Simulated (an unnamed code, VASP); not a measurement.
# Si7Ge3 (amorphous Si0.7Ge0.3): VASP beside the unnamed code

Wanted: the spread between two codes on one cell, functional and k mesh. Of the first pair: The structure shown is the start of the unnamed-code relaxation below; VASP solves that cell, so the two are compared at the walk's first step.

Method: plane waves, with VASP 6.6.1 beside it; PBE, in the unnamed code.

## (1) The structure

The cell holds 120 atoms: 84 Si and 36 Ge. Its edges and angles: a = 13.770 Å, b = 13.770 Å, c = 13.770 Å, α = 90.0°, β = 90.0°, γ = 90.0°. As first built, before any earlier steps moved the atoms or strained the cell (in the runner's words): 120 atoms (84 Si, 36 Ge) placed at random at 3.16 g/cm^3, melted at 3500 K for 10 ps at fixed volume with the Tersoff potential (Tersoff, Phys. Rev. B 39, 5566 (1989)). Quenched from 3500 K to 700 K at 1000 K/ps and fixed volume, held 5 ps, then minimised at fixed cell.

## (2) the unnamed code: relaxation, PBE

The unnamed code runs on its default PAW (the set named soft_2) files.

The two programs are compared at the cell with which this relaxation starts, whose forces are those of its first step.

The input, input.yaml:

```yaml
crystal:
  lattice:
    - [13.7704, 0.0, 0.0]
    - [0.0, 13.7704, 0.0]
    - [0.0, 0.0, 13.7704]
  atoms:
    - { symbol: Si, position: [0.25084, 0.74822, 0.40313] }
    - { symbol: Si, position: [0.76922, 0.97583, 0.86586] }
    - { symbol: Si, position: [0.71911, 0.96511, 0.14047] }
    - { symbol: Si, position: [0.84321, 0.07324, 0.2007] }
    - { symbol: Si, position: [0.09094, 0.78947, 0.11109] }
    - { symbol: Si, position: [0.66156, 0.86256, 0.7803] }
    - { symbol: Si, position: [0.07695, 0.62787, 0.45478] }
    - { symbol: Si, position: [0.84514, 0.62432, 0.64414] }
    - { symbol: Si, position: [0.27189, 0.29693, 0.25808] }
    - { symbol: Si, position: [0.07005, 0.8821, 0.26217] }
    - { symbol: Si, position: [0.37434, 0.35709, 0.73749] }
    - { symbol: Si, position: [0.47416, 0.47921, 0.51885] }
    - { symbol: Si, position: [0.33289, 0.13091, 0.85324] }
    - { symbol: Si, position: [0.99109, 0.31101, 0.9121] }
    - { symbol: Si, position: [0.85905, 0.9572, 0.48824] }
    - { symbol: Si, position: [0.2701, 0.02204, 0.10374] }
    - { symbol: Si, position: [0.0972, 0.36701, 0.62894] }
    - { symbol: Si, position: [0.97282, 0.66653, 0.76013] }
    - { symbol: Si, position: [0.55867, 0.94467, 0.22412] }
    - { symbol: Si, position: [0.63919, 0.52174, 0.49068] }
    - { symbol: Si, position: [0.96031, 0.17273, 0.80787] }
    - { symbol: Si, position: [0.47025, 0.76893, 0.55503] }
    - { symbol: Si, position: [0.68561, 0.14846, 0.44503] }
    - { symbol: Si, position: [0.5961, 0.41274, 0.35135] }
    - { symbol: Si, position: [0.25783, 0.59633, 0.51142] }
    - { symbol: Si, position: [0.49518, 0.19887, 0.86204] }
    - { symbol: Si, position: [0.38835, 0.55195, 0.38028] }
    - { symbol: Si, position: [0.19663, 0.15014, 0.34544] }
    - { symbol: Si, position: [0.80068, 0.87078, 0.0106] }
    - { symbol: Si, position: [0.50127, 0.51985, 0.96877] }
[... 84 atom lines left out ...]
    - { symbol: Ge, position: [0.8174, 0.6058, 0.17863] }
    - { symbol: Ge, position: [0.07412, 0.89467, 0.86094] }
    - { symbol: Ge, position: [0.08098, 0.06986, 0.88795] }
    - { symbol: Ge, position: [0.21988, 0.41615, 0.51308] }
    - { symbol: Ge, position: [0.01315, 0.14724, 0.37757] }
    - { symbol: Ge, position: [0.82482, 0.68512, 0.346] }
kpoints:
  mp_grid: { grid: [1, 1, 1] }
hamiltonian:
  xc: pbe
scf:
  occupations: { method: fermi_dirac, width: 0.025 }
output:
  forces: true
relax:
  f_tol: 0.03
  max_steps: 113
```

Launch:

```console
$ dft run input.yaml --threads 4 --pin off --max-ram 8192MiB --backend cpu --events-out ev --progress --plain --runs-dir out
```

Numbers of over 12 decimals in the logs are rounded to 6 here.

The log of the run:

```text
Engine: dft, aarch64-unknown-linux-gnu
Pseudopotentials: kind: paw
Pseudopotential: Si, paw, valence charge 4, recommended cutoff 420 eV (normal), Si.paw
Pseudopotential: Ge, paw, valence charge 14, recommended cutoff 420 eV (normal), Ge.paw
Functional definition: PBE
  parameter kappa = 0.804
  parameter beta = 0.066725
  exchange = pbe_x(kappa = kappa, mu = beta*pi^2/3)
  correlation = pbe_c(beta = beta)
Crystal: 120 atoms, lattice volume = 2611.197 Å³
Basis set: ecut = 420 eV, 50883 PW (Γ), exchange–correlation on 192×192×192 points (8 copies of the dense FFT grid, shifted against one another)
Bands: 540, of which v1, the nominal top of the filled ones, is band 420 counted from 1 (419 counted from 0)
Symmetry: 1 space group operations
Space group: P1 (ITA 1), of the structure as read, at distance tolerance 1.4e-4 Å
k-points: 1
Non-local potential: Si, projectors of the file, l = 0: 2, l = 1: 2, l = 2: 2
Non-local potential: Ge, projectors of the file, l = 0: 2, l = 1: 2, l = 2: 3, l = 3: 1
PAW form: soft (Blöchl's): semilocal exchange-correlation on the pseudo side does not see the compensation charge
PAW one-centre angular grid: Si, 110 points (default); XC on 64 Gauss nodes
PAW one-centre angular grid: Ge, 590 points (default); XC on 64 Gauss nodes
Initial density: superposition of atomic densities (neutral atoms: chi_scale 0, normalization atom), corrected by the library's trained network
Initial wavefunctions: pseudopotential atomic-orbital guess
Functional: x = pbe(κ = 0.804, μ = 0.219515), c = pbe(β = 0.066725)
SCF iter   1: F=—  HF=-207983.317865 eV  |F-HF|=—  |Δ(HF+E_count)|=         —  Δρ=3.59e-3  dr2=1.17e0  ethr=1.77e-3  ⟨swp⟩=6.0  Hψ=2187  notcnv=0  defer=28
preconditioner: auto → LDOS  [insulator: Δε(μ)=0.067 eV  Ē_g=7.366 eV  σ=0.025 eV  W_gap=0.58  n_scr=484 (ndim 8)  ℏωp=15.9 eV  f_vac=0.024  D(μ)=38.58/eV (n_scr^D=178)  ε∞_Penn≈5.7  β→1.0]
SCF iter   2: F=—  HF=-207983.201337 eV  |F-HF|=—  |Δ(HF+E_count)|=   1.17e-1  Δρ=1.79e-3  dr2=2.40e-1  ethr=1.39e-4  ⟨swp⟩=3.0  Hψ=817  notcnv=0  defer=95
SCF iter   3: F=—  HF=-207983.152634 eV  |F-HF|=—  |Δ(HF+E_count)|=   4.87e-2  Δρ=5.38e-4  dr2=3.01e-2  ethr=2.86e-5  ⟨swp⟩=3.0  Hψ=895  notcnv=0  defer=95
SCF iter   4: F=—  HF=-207983.147600 eV  |F-HF|=—  |Δ(HF+E_count)|=   5.03e-3  Δρ=1.45e-4  dr2=1.91e-3  ethr=3.58e-6  ⟨swp⟩=2.0  Hψ=646  notcnv=0  defer=95
SCF iter   5: F=—  HF=-207983.148472 eV  |F-HF|=—  |Δ(HF+E_count)|=   8.72e-4  Δρ=4.87e-5  dr2=1.56e-4  ethr=2.27e-7  ⟨swp⟩=2.0  Hψ=662  notcnv=0  defer=95
SCF iter   6: F=-207983.148456 eV  HF=-207983.148471 eV  |F-HF|=1.45e-5  |Δ(HF+E_count)|=   1.20e-6  Δρ=1.72e-5  dr2=2.03e-5  ethr=2.68e-9  ⟨swp⟩=3.0  Hψ=1825  notcnv=0
SCF 1 converged in 6 iterations: F = -207983.148456 eV  dr2 = 2.03e-5
  greatest PAW one-centre occupation: 0.998 electrons in one spin orbital (limit 2), on the Ge atom at site 98 (counted from 0), in its partial waves of l = 2
relax step   1: F+E_penalty+E_count = -207983.14845612 eV  Δ(F+E_penalty+E_count) = +0.000e0 eV  max|allowed force component| = 9.467e-1 eV/Å  Δτ_max = 0.0000 Å  (6 SCF iters, dr2 threshold 2.25e-5 eV, accepted)
Initial density: handed on by an earlier stage of this run
Initial wavefunctions: those handed on with the density
iter 1 solved again at ethr=1.56e-4 eV; its pass at ethr=3.10e-3 eV (dr2=1.31e0 eV) is discarded
SCF iter   1: F=—  HF=-207985.682903 eV  |F-HF|=—  |Δ(HF+E_count)|=         —  Δρ=6.97e-3  dr2=1.31e0  ethr=1.56e-4  ⟨swp⟩=1.0  Hψ=1888  notcnv=0  defer=91
preconditioner: auto → LDOS  [insulator: Δε(μ)=0.077 eV  Ē_g=7.361 eV  σ=0.025 eV  W_gap=0.64  n_scr=484 (ndim 8)  ℏωp=15.9 eV  f_vac=0.022  D(μ)=30.36/eV (n_scr^D=146)  ε∞_Penn≈5.7  β→1.0]
SCF iter   2: F=—  HF=-207985.612561 eV  |F-HF|=—  |Δ(HF+E_count)|=   7.03e-2  Δρ=1.91e-3  dr2=3.68e-1  ethr=1.56e-4  ⟨swp⟩=3.0  Hψ=697  notcnv=0  defer=91
SCF iter   3: F=—  HF=-207985.550326 eV  |F-HF|=—  |Δ(HF+E_count)|=   6.22e-2  Δρ=7.29e-4  dr2=6.17e-2  ethr=4.38e-5  ⟨swp⟩=3.0  Hψ=697  notcnv=0  defer=98
SCF iter   4: F=—  HF=-207985.538985 eV  |F-HF|=—  |Δ(HF+E_count)|=   1.13e-2  Δρ=1.84e-4  dr2=2.97e-3  ethr=7.34e-6  ⟨swp⟩=2.0  Hψ=614  notcnv=0  defer=98
SCF iter   5: F=—  HF=-207985.539371 eV  |F-HF|=—  |Δ(HF+E_count)|=   3.85e-4  Δρ=4.74e-5  dr2=1.71e-4  ethr=3.54e-7  ⟨swp⟩=2.0  Hψ=728  notcnv=0  defer=98
SCF iter   6: F=-207985.539358 eV  HF=-207985.539368 eV  |F-HF|=1.09e-5  |Δ(HF+E_count)|=   2.31e-6  Δρ=1.52e-5  dr2=1.59e-5  ethr=6.67e-9  ⟨swp⟩=2.0  Hψ=1646  notcnv=0
SCF 2 converged in 6 iterations: F = -207985.539358 eV  dr2 = 1.59e-5
  greatest PAW one-centre occupation: 0.998 electrons in one spin orbital (limit 2), on the Ge atom at site 86 (counted from 0), in its partial waves of l = 2
[...]
- { symbol: Si, position: [0.887254, 0.971839, 0.507061] }
    - { symbol: Si, position: [0.289439, -0.031659, 0.090014] }
    - { symbol: Si, position: [0.093980, 0.387511, 0.630590] }
    - { symbol: Si, position: [0.976891, 0.673215, 0.755984] }
    - { symbol: Si, position: [0.558358, 0.928425, 0.216766] }
    - { symbol: Si, position: [0.635572, 0.520707, 0.495581] }
    - { symbol: Si, position: [0.967551, 0.237335, 0.814711] }
    - { symbol: Si, position: [0.494024, 0.758206, 0.536812] }
    - { symbol: Si, position: [0.651245, 0.106553, 0.428159] }
    - { symbol: Si, position: [0.586092, 0.369883, 0.412543] }
    - { symbol: Si, position: [0.271296, 0.609183, 0.498994] }
    - { symbol: Si, position: [0.427154, 0.259865, 0.840159] }
    - { symbol: Si, position: [0.392459, 0.553961, 0.375002] }
    - { symbol: Si, position: [0.221451, 0.160805, 0.319968] }
    - { symbol: Si, position: [0.778727, 0.836737, 0.027146] }
    - { symbol: Si, position: [0.502654, 0.541948, 1.022688] }
    - { symbol: Si, position: [0.827198, 0.333486, 0.099953] }
    - { symbol: Si, position: [0.386604, 0.671981, 0.859691] }
    - { symbol: Si, position: [0.196375, 0.322465, 0.751819] }
    - { symbol: Si, position: [0.784422, 0.659138, 0.000891192] }
    - { symbol: Si, position: [0.093139, 0.134335, 0.052005] }
    - { symbol: Si, position: [0.458984, -0.027787, 0.083587] }
    - { symbol: Si, position: [0.741279, 0.353191, 0.337521] }
    - { symbol: Si, position: [0.026990, 0.840677, 0.731159] }
[...]
- { symbol: Si, position: [0.544019, 0.442396, 0.152989] }
    - { symbol: Si, position: [0.834792, 0.165090, 0.886397] }
    - { symbol: Si, position: [0.081404, 0.302846, 0.068594] }
    - { symbol: Si, position: [0.997077, 0.111937, 0.519101] }
    - { symbol: Si, position: [0.821934, 0.162131, 0.057647] }
    - { symbol: Si, position: [0.148297, 0.068831, 0.597851] }
    - { symbol: Si, position: [0.450826, 0.803871, 0.257977] }
    - { symbol: Si, position: [0.655199, 0.254592, 0.662145] }
    - { symbol: Ge, position: [0.911127, 0.568260, 0.484003] }
    - { symbol: Ge, position: [0.391507, 0.488975, 0.884796] }
    - { symbol: Ge, position: [0.448446, 0.200441, 0.267457] }
    - { symbol: Ge, position: [0.963609, 0.258844, 0.632941] }
    - { symbol: Ge, position: [0.515866, 0.048703, 0.340708] }
    - { symbol: Ge, position: [0.186352, 0.868975, -0.017832] }
    - { symbol: Ge, position: [0.867502, 0.460798, 0.764387] }
    - { symbol: Ge, position: [0.610714, 0.959070, 0.657751] }
    - { symbol: Ge, position: [0.375767, 0.659772, 0.637255] }
    - { symbol: Ge, position: [0.437429, 0.147481, 0.095846] }
    - { symbol: Ge, position: [0.073705, 0.619696, 0.048348] }
    - { symbol: Ge, position: [0.441389, 0.913014, 0.608781] }
    - { symbol: Ge, position: [0.392718, 0.00538128, 0.465089] }
    - { symbol: Ge, position: [0.277563, 0.139373, 0.487741] }
    - { symbol: Ge, position: [0.614978, 0.196990, 0.184432] }
    - { symbol: Ge, position: [0.320124, 0.761515, 0.145587] }
    - { symbol: Ge, position: [0.230229, 0.987140, 0.254973] }
    - { symbol: Ge, position: [0.255380, 0.646881, 0.270539] }
    - { symbol: Ge, position: [0.386298, 0.283527, 0.541769] }
    - { symbol: Ge, position: [0.097063, 0.572164, 0.305005] }
    - { symbol: Ge, position: [0.497565, 0.907150, 0.922822] }
    - { symbol: Ge, position: [0.364588, 0.935806, 0.803621] }
    - { symbol: Ge, position: [0.714965, 0.465343, 0.202970] }
    - { symbol: Ge, position: [0.769824, 0.773888, 0.644383] }
[...]
- { symbol: Ge, position: [0.723739, 0.307621, 0.911183] }
    - { symbol: Ge, position: [0.954285, 0.856897, 0.377481] }
    - { symbol: Ge, position: [0.827498, 0.605320, 0.168977] }
    - { symbol: Ge, position: [0.041752, 0.927105, 0.883368] }
    - { symbol: Ge, position: [0.060122, 0.103609, 0.878472] }
    - { symbol: Ge, position: [0.227002, 0.432158, 0.517532] }
    - { symbol: Ge, position: [0.045348, 0.156334, 0.348687] }
    - { symbol: Ge, position: [0.848429, 0.685926, 0.338687] }
```

Run time: 22 min. Hardware: 4 threads of Arm Neoverse V1, shared host; peak memory 3.6 GiB.

The column dr2 measures how far the density is from self-consistency, as an energy; F and HF (Harris–Foulkes) agree once it is small.

(Part 1 of 2 ends here.)

[Lines on the potential files, build, host, timing and source positions are cut from VASP's logs without a mark.]

[Logs are printed without paths, hosts, clocks, repeated set-up lines and the standing remarks that a program may print on its own settings, such as how far it seeks lower states.]

[Hosts, paths, dates, database ids (printed as entryN), source tags and the programs' standing remarks are cut or masked in the printed files.]

[VASP runs that did not converge can be left out without a line of their own.]
